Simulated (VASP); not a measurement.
# Na16Cl15 (a cell with a defect) in VASP: single point with PBE

Aim: the single point of Na16Cl15 (a cell with a defect) with PBE.

All numbers are computed with VASP 6.6.1; they aren't measurements. Logs are shortened: lines on timing, memory, paths and dates and some standing lists are left out, and cuts for length are marked.

### 1 The cell of the first run

The cell holds a defect, 31 atoms: a = 9.863 Å, b = 9.863 Å, c = 9.863 Å, α = 109.47°, β = 109.47°, γ = 109.47°.

### 2 Single point, PBE, collinear spin

The input, INCAR:

```
ALGO = Normal ; EDIFF = 1E-6
ENCUT = 520 ; GGA = PE
ISIF = 2 ; ISMEAR = -1
ISPIN = 2 ; LASPH = T
LCHARG = F ; LORBIT = 11
LREAL = Auto ; LWAVE = F
MAGMOM = 0 0 0 0 0 0.03 0.03 0 0 0.03 0 0.03 0 0 0.03 0.03 0 0.01 0 0.01 0.01 0.01 0.01 0.01 0 0.01 0.01 0.01 0.01 0.01 0.01 ; NBANDS = 134
NELM = 150 ; NUPDOWN = 1.0
PREC = Accurate ; SIGMA = 0.01
```

The input, KPOINTS:

```
k-points
0
Gamma
  1 1 1
```

The input, POSCAR:

```
Na16Cl15
1.0
   -5.6941835700      5.6941835700      5.6941835700
    5.6941835700     -5.6941835700      5.6941835700
    5.6941835700      5.6941835700     -5.6941835700
Na Cl
16 15
Direct
    0.0000000000      0.0000000000      0.0000000000
    0.0000000000      0.2500000000      0.7500000000
    0.0000000000      0.5000000000      0.5000000000
    0.0000000000      0.7500000000      0.2500000000
    0.2500000000      0.0000000000      0.7500000000
    0.2464983760      0.2464983760      0.5000000000
    0.2464983760      0.5000000000      0.2464983760
    0.2500000000      0.7500000000      0.0000000000
    0.5000000000      0.0000000000      0.5000000000
    0.5000000000      0.2464983760      0.2464983760
    0.5000000000      0.5000000000      0.0000000000
    0.5000000000      0.7535016240      0.7535016240
    0.7500000000      0.0000000000      0.2500000000
    0.7500000000      0.2500000000      0.0000000000
    0.7535016240      0.5000000000      0.7535016240
    0.7535016240      0.7535016240      0.5000000000
    0.0000000000      0.0000000000      0.5000000000
    0.0020784510      0.2510392260      0.2510392260
    0.0000000000      0.5000000000      0.0000000000
   -0.0020784510      0.7489607740      0.7489607740
    0.2510392260      0.0020784510      0.2510392260
    0.2510392260      0.2510392260      0.0020784510
    0.2510392260      0.5000000000      0.7489607740
    0.2510392260      0.7489607740      0.5000000000
    0.5000000000      0.0000000000      0.0000000000
    0.5000000000      0.2510392260      0.7489607740
    0.5000000000      0.7489607740      0.2510392260
    0.7489607740     -0.0020784510      0.7489607740
    0.7489607740      0.2510392260      0.5000000000
    0.7489607740      0.5000000000      0.2510392260
    0.7489607740      0.7489607740     -0.0020784510
```

Potentials or basis: VASP PAW PBE potentials, release 64 (Na_pv, Cl).

Run with:

```console
cat potpaw_PBE.64/Na_pv/POTCAR potpaw_PBE.64/Cl/POTCAR > POTCAR
mpirun -np 1 vasp_gam > vasp.out
```

OUTCAR:

```text
EDIFF = 1E-6
   ENCUT = 520
   GGA = PE
   ISIF = 2
   ISMEAR = -1
   ISPIN = 2
   LASPH = T
   LORBIT = 11
   LREAL = Auto
   NELM = 150
   NUPDOWN = 1.0
   PREC = Accurate

 ion  position               nearest neighbor table
   1  0.000  0.000  0.000-
   2  0.000  0.250  0.750-
   3  0.000  0.500  0.500-
   4  0.000  0.750  0.250-
   5  0.250  0.000  0.750-
   6  0.246  0.246  0.500-
[... 23 lines left out ...]
  30  0.749  0.500  0.251-
  31  0.749  0.749  0.998-

  LATTYP: Found a body centered cubic cell.
 ALAT       =    11.3883671400

  Lattice vectors:

 A1 = (  -5.6941835700,   5.6941835700,   5.6941835700)
 A2 = (   5.6941835700,  -5.6941835700,   5.6941835700)
 A3 = (   5.6941835700,   5.6941835700,  -5.6941835700)

Analysis of symmetry for initial positions (statically):
=====================================================================
 Subroutine PRICEL returns:
 Original cell was already a primitive cell.

 Routine SETGRP: Setting up the symmetry group for a
 body centered cubic supercell.

 Subroutine GETGRP returns: Found 48 space group operations
 (whereof 12 operations were pure point group operations)
 out of a pool of 48 trial point group operations.

The static configuration has the point symmetry D_3d.
 The point group associated with its full space group is O_h .

Analysis of symmetry for dynamics (positions and initial velocities):
=====================================================================
 Subroutine PRICEL returns:
 Original cell was already a primitive cell.

 Routine SETGRP: Setting up the symmetry group for a
 body centered cubic supercell.

 Subroutine GETGRP returns: Found 48 space group operations
 (whereof 12 operations were pure point group operations)
 out of a pool of 48 trial point group operations.

The dynamic configuration has the point symmetry D_3d.
 The point group associated with its full space group is O_h .

Analysis of structural, dynamic, and magnetic symmetry:
=====================================================================
 Subroutine PRICEL returns:
 Original cell was already a primitive cell.

 Routine SETGRP: Setting up the symmetry group for a
 body centered cubic supercell.

 Subroutine GETGRP returns: Found 48 space group operations
 (whereof 12 operations were pure point group operations)
 out of a pool of 48 trial point group operations.

The overall configuration has the point symmetry D_3d.
 The point group associated with its full space group is O_h .

 Subroutine INISYM returns: Found 48 space group operations
 (whereof 12 operations are pure point group operations),
 and found     1 'primitive' translations

----------------------------------------------------------------------------------------

                                     Primitive cell

  volume of cell :     738.5066

  direct lattice vectors                    reciprocal lattice vectors
    -5.694183570  5.694183570  5.694183570     0.000000000  0.087808901  0.087808901
     5.694183570 -5.694183570  5.694183570     0.087808901  0.000000000  0.087808901
     5.694183570  5.694183570 -5.694183570     0.087808901  0.087808901  0.000000000

  length of vectors
     9.862615251  9.862615251  9.862615251     0.124180538  0.124180538  0.124180538

  position of ions in fractional coordinates (direct lattice)
     0.000000000  0.000000000  0.000000000
     0.000000000  0.250000000  0.750000000
     0.000000000  0.500000000  0.500000000
     0.000000000  0.750000000  0.250000000
     0.250000000  0.000000000  0.750000000
     0.246498376  0.246498376  0.500000000
[... 23 lines left out ...]
     0.748960774  0.500000000  0.251039226
     0.748960774  0.748960774  0.997921549

  ion indices of the primitive-cell ions
   primitive index   ion index
                 1           1
                 2           2
                 3           3
                 4           4
                 5           5
                 6           6
[... 23 lines left out ...]
                30          30
                31          31

----------------------------------------------------------------------------------------

 KPOINTS: k-points

Automatic generation of k-mesh.
 Grid dimensions read from file:
 generate k-points for:    1    1    1

 Generating k-lattice:

  Cartesian coordinates                     Fractional coordinates (reciprocal lattice)
     0.000000000  0.087808901  0.087808901     1.000000000  0.000000000  0.000000000
     0.087808901  0.000000000  0.087808901     0.000000000  1.000000000  0.000000000
     0.087808901  0.087808901  0.000000000     0.000000000  0.000000000  1.000000000

  Length of vectors
     0.124180538  0.124180538  0.124180538

  Shift w.r.t. Gamma in fractional coordinates (k-lattice)
     0.000000000  0.000000000  0.000000000

 Subroutine IBZKPT returns following result:
 ===========================================

 Found      1 irreducible k-points:

 Following reciprocal coordinates:
            Coordinates               Weight
  0.000000  0.000000  0.000000      1.000000
   k-points           NKPTS =      1   k-points in BZ     NKDIM =      1   number of bands    NBANDS=    134
   number of dos      NEDOS =    301   number of ions     NIONS =     31
   total plane-waves  NPLWV = 512000
   dimension x,y,z NGX =    80 NGY =   80 NGZ =   80
   dimension x,y,z NGXF=   160 NGYF=  160 NGZF=  160
   ions per type =              16  15
   NGX,Y,Z   is equivalent  to a cutoff of  13.48, 13.48, 13.48 a.u.
   NGXF,Y,Z  is equivalent  to a cutoff of  26.97, 26.97, 26.97 a.u.
 SYSTEM =  unknown system
   PREC   = accura    normal or accurate (medium, high low for compatibility)
   ISTART =      0    job   : 0-new  1-cont  2-samecut
   ICHARG =      2    charge: 1-file 2-atom 10-const
   ISPIN  =      2    spin polarized calculation?
   LNONCOLLINEAR =      F non collinear calculations
   LSORBIT =      F    spin-orbit coupling
   LASPH  =      T    aspherical Exc in radial PAW
   ENCUT  =  520.0 eV  38.22 Ry    6.18 a.u.  18.34 18.34 18.34*2*pi/ulx,y,z
   NELM   =    150;   NELMIN=  2; NELMDL= -5     # of ELM steps
   EDIFF  = 0.1E-05   stopping-criterion for ELM
   LREAL  =      T    real-space projection
   EDIFFG = 0.1E-04   stopping-criterion for IOM
   NSW    =      0    number of steps for IOM
   IBRION =     -1    ionic relax: 0-MD 1-quasi-New 2-CG
   NFREE  =      0    steps in history (QN), initial steepest desc. (CG)
   ISIF   =      2    stress and relaxation
   ISYM   =      2    0-nonsym 1-usesym 2-fastsym
   POTIM  = 0.5000    time-step for ionic-motion
   TEBEG  =    0.0;   TEEND  =   0.0 temperature during run
   PSTRESS=    0.0 pullay stress
   NELECT =     217.0000    total number of electrons
   NUPDOWN=       1.0000    fix difference up-down
   EMIN   =  10.00;   EMAX   =-10.00  energy-range for DOS
   EFERMI =   0.00;   METHOD = LEGACY
   ISMEAR =    -1;   SIGMA  =   0.01  broadening in eV -4-tet -1-fermi 0-gaus
   EFERMI_NEDOS =   21; number of points for ismear=-14 and -15
   IALGO  =     38    algorithm
   IMIX   =      4    mixing-type and parameters
     AMIX     =   0.40;   BMIX     =  1.00
     AMIX_MAG =   1.60;   BMIX_MAG =  1.00
  volume/ion in A,a.u.               =      23.82       160.76
  Fermi-wavevector in a.u.,A,eV,Ry     =   1.088370  2.056721 16.116775  1.184550
  Thomas-Fermi vector in A             =   2.224550
   LORBIT       =     11    0 simple, 1 ext, 2 COOP (PROOUT), +10 PAW based schemes
   GGA     = PE    functional components
   LHFCALC =     F    Hartree Fock is set to
   AEXX    =    0.0000 exact exchange contribution
   IVDW    =     0    specifies the selected vdW correction
   LEPSILON=     F    determine dielectric tensor
   LRPA    =     F    only Hartree local field effects (RPA)
 spin polarized calculation
  energy-cutoff  :      520.00
  volume of cell :      738.51
 maximum number of plane-waves:      9931
 NGX is ok and might be reduce to    80
   NGX = 37   NGY = 37   NGZ = 37

 number of electron     217.0000063 magnetization       1.0003496

 Free energy of the ion-electron system (eV)
  ---------------------------------------------------
  ext. energy  EPLUGINS =         0.00000000
  ---------------------------------------------------
  free energy    TOTEN  =      -102.33989240 eV

  energy without entropy =     -102.33989240  energy(sigma->0) =     -102.33989240

 E-fermi :  -0.8144     XC(G=0):  -7.9181

 val. band max:        2.7672056682   @ k =   0.0000   0.0000   0.0000
 cond. band min:       3.2797232904   @ k =   0.0000   0.0000   0.0000
 fundamental gap:      0.5125176222
 Fermi energy:         3.0051824920

 spin component 1

 k-point     1 :       0.0000    0.0000    0.0000
  band No.  band energies     occupation
      1     -22.0554      1.00000
      2     -22.0508      1.00000
      3     -22.0508      1.00000
      4     -22.0508      1.00000
      5     -22.0504      1.00000
      6     -22.0504      1.00000
[... 112 lines left out ...]
    119       6.9296      0.00000
    120       6.9384      0.00000
 Fermi energy:        -0.8143739427

 spin component 2

 k-point     1 :       0.0000    0.0000    0.0000
  band No.  band energies     occupation
      1     -22.0387      1.00000
      2     -22.0346      1.00000
      3     -22.0346      1.00000
      4     -22.0346      1.00000
      5     -22.0342      1.00000
      6     -22.0342      1.00000
[... 112 lines left out ...]
    119       6.9482      0.00000
    120       6.9557      0.00000
 [bands above 120 left out]

------------------------ aborting loop because EDIFF is reached ----------------------------------------

  FORCE on cell =-STRESS in cart. coord.  units (eV):
  Direction    XX          YY          ZZ          XY          YZ          ZX
  --------------------------------------------------------------------------------------
  -------------------------------------------------------------------------------------
  Total        0.6926313      0.6926313      0.6926313     -0.0000000     -0.0000000      0.0000000
  in kB        1.5026517      1.5026517      1.5026517     -0.0000000     -0.0000000      0.0000000
  external PRESSURE =       1.5026517 kB  Pullay stress =       0.0000000 kB

 VOLUME and BASIS-vectors are now :
 -----------------------------------------------------------------------------
  energy-cutoff  :      520.00
  volume of cell :      738.51
      direct lattice vectors                 reciprocal lattice vectors
    -5.694183570  5.694183570  5.694183570     0.000000000  0.087808901  0.087808901
     5.694183570 -5.694183570  5.694183570     0.087808901  0.000000000  0.087808901
     5.694183570  5.694183570 -5.694183570     0.087808901  0.087808901  0.000000000

 POSITION                                       TOTAL-FORCE (eV/Angst)
 -----------------------------------------------------------------------------------
      0.00000      0.00000      0.00000         0.000000      0.000000     -0.000000
      5.69418      2.84709     -2.84709         0.000000      0.000000     -0.000000
      5.69418      0.00000      0.00000         0.000000      0.000000     -0.000000
      5.69418     -2.84709      2.84709         0.000000      0.000000     -0.000000
      2.84709      5.69418     -2.84709         0.000000      0.000000     -0.000000
      2.84709      2.84709     -0.03988         0.000000      0.000000     -0.010474
[... 23 lines left out ...]
      0.01184      2.84709      5.68235        -0.000958      0.000000      0.000958
      5.68235      5.68235      2.84709         0.000958      0.000958     -0.000000
 -----------------------------------------------------------------------------------
    total drift:                               -0.000028      0.000058     -0.000023

  FREE ENERGIE OF THE ION-ELECTRON SYSTEM (eV)
  ---------------------------------------------------
  free  energy   TOTEN  =      -102.3398923995 eV

  energy  without entropy=     -102.3398923995  energy(sigma->0) =     -102.33989240

 total charge

# of ion       s       p       d       tot
------------------------------------------
    1        0.041   5.976   0.000   6.017
    2        0.042   5.976   0.000   6.017
    3        0.041   5.976   0.000   6.017
    4        0.042   5.976   0.000   6.017
    5        0.042   5.976   0.000   6.017
    6        0.047   5.974   0.000   6.021
[... 23 lines left out ...]
   30        1.590   3.575   0.000   5.165
   31        1.590   3.575   0.000   5.165
--------------------------------------------------
tot         24.542 149.248   0.000 173.791

 magnetization (x)

# of ion       s       p       d       tot
------------------------------------------
    1        0.001  -0.000   0.000   0.001
    2        0.003   0.000   0.000   0.004
    3        0.001  -0.000   0.000   0.001
    4        0.003   0.000   0.000   0.004
    5        0.003   0.000   0.000   0.004
    6        0.009   0.002   0.000   0.012
[... 23 lines left out ...]
   30        0.003   0.002   0.000   0.005
   31        0.003   0.002   0.000   0.005
--------------------------------------------------
tot          0.132   0.029   0.000   0.161
```

Wall time 11 min (1 thread of AMD EPYC 7R43 (Zen 3), shared host); peak memory 1.2 GiB.

What came out:

- Free energy: -102.3399 eV
- Pressure: 0.2 GPa
- Largest force: 0.010 eV/Å
- Net moment: 1.00 μB per cell
- Valence electrons inside the program's atomic spheres: Na 6.02; Cl 5.17

Forces in eV/Å, atoms in the order of the input:
```
Na   0.000  0.000  0.000
Na   0.000  0.000  0.000
Na   0.000  0.000  0.000
Na   0.000  0.000  0.000
Na   0.000  0.000  0.000
Na   0.000  0.000 -0.010
Na   0.000 -0.010  0.000
Na   0.000  0.000  0.000
Na   0.000  0.000  0.000
Na  -0.010  0.000  0.000
Na   0.000  0.000  0.000
Na   0.010  0.000  0.000
Na   0.000  0.000  0.000
Na   0.000  0.000  0.000
Na   0.000  0.010  0.000
Na   0.000  0.000  0.010
Cl   0.000  0.000  0.000
Cl   0.000 -0.001 -0.001
Cl   0.000  0.000  0.000
Cl   0.000  0.001  0.001
Cl  -0.001  0.000 -0.001
Cl  -0.001 -0.001  0.000
Cl   0.001  0.000 -0.001
Cl   0.001 -0.001  0.000
Cl   0.000  0.000  0.000
Cl   0.000  0.001 -0.001
Cl   0.000 -0.001  0.001
Cl   0.001  0.000  0.001
Cl  -0.001  0.001  0.000
Cl  -0.001  0.000  0.001
Cl   0.001  0.001  0.000
```

Caveat: the k points lie up to 0.78 Å⁻¹ apart; the total moment is fixed, so each spin has its own Fermi level.
